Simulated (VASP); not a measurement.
Input of a VASP 6.6.1 run:

The input INCAR:

```
  PREC = Accurate
  ENCUT = 520
  EDIFF = 1E-7
  ISMEAR = -1
  SIGMA = 0.05
  LREAL = False
  LASPH = True
  NELM = 80
  ALGO = Normal
  ISIF = 2
  LWAVE = False
  LCHARG = True
  GGA = PE
  LELF = True
  LVHAR = True
  NBANDS = 35
```

Contents of KPOINTS:

```
regular mesh
0
Gamma
  5 4 3
```

The input POSCAR:

```
SbSI2
1.0
    5.5235410000      0.0000000000      0.0000000000
    0.0000000000      6.3945510000      0.0000000000
    0.0000000000      0.0000000000     12.3430280000
I Sb S
4 2 2
Direct
    0.0000000000      0.0015610000      0.7805600000
    0.0000000000      0.9984390000      0.2805600000
    0.5000000000      0.5022440000      0.6133670000
    0.5000000000      0.4977560000      0.1133670000
    0.0000000000      0.4209510000      0.2032800000
    0.0000000000      0.5790490000      0.7032800000
    0.0000000000      0.3968890000      0.8680120000
    0.0000000000      0.6031110000      0.3680120000
```

Potentials or basis: VASP PAW PBE potentials, release 64 (I, Sb, S).

Run with:

```sh
$ cat potpaw_PBE.64/I/POTCAR potpaw_PBE.64/Sb/POTCAR potpaw_PBE.64/S/POTCAR > POTCAR
$ mpirun -np 1 vasp_std > vasp.out
```

Task: Estimate the band gap on the k mesh.

Result: None (metal or under the smearing width).

Task: What does it give for the largest force?

Result: 0.232 eV/Å.

Stress tensor (GPa, compression positive):
```
-0.23  0.00  0.00
 0.00  0.80  0.00
 0.00  0.00 -0.25
```

Caveat: this functional lacks dispersion, which binds the layers, so the pressure and a relaxed spacing across them are unreliable. Spin-orbit coupling is left out, which matters for the levels of I, Sb.

Time and hardware: the PBE single point behind this (8 atoms in its input) took 6.9 min of wall time on one MPI rank of Intel Xeon Platinum 8488C (Sapphire Rapids). The host was shared with other jobs, which can slow a run.
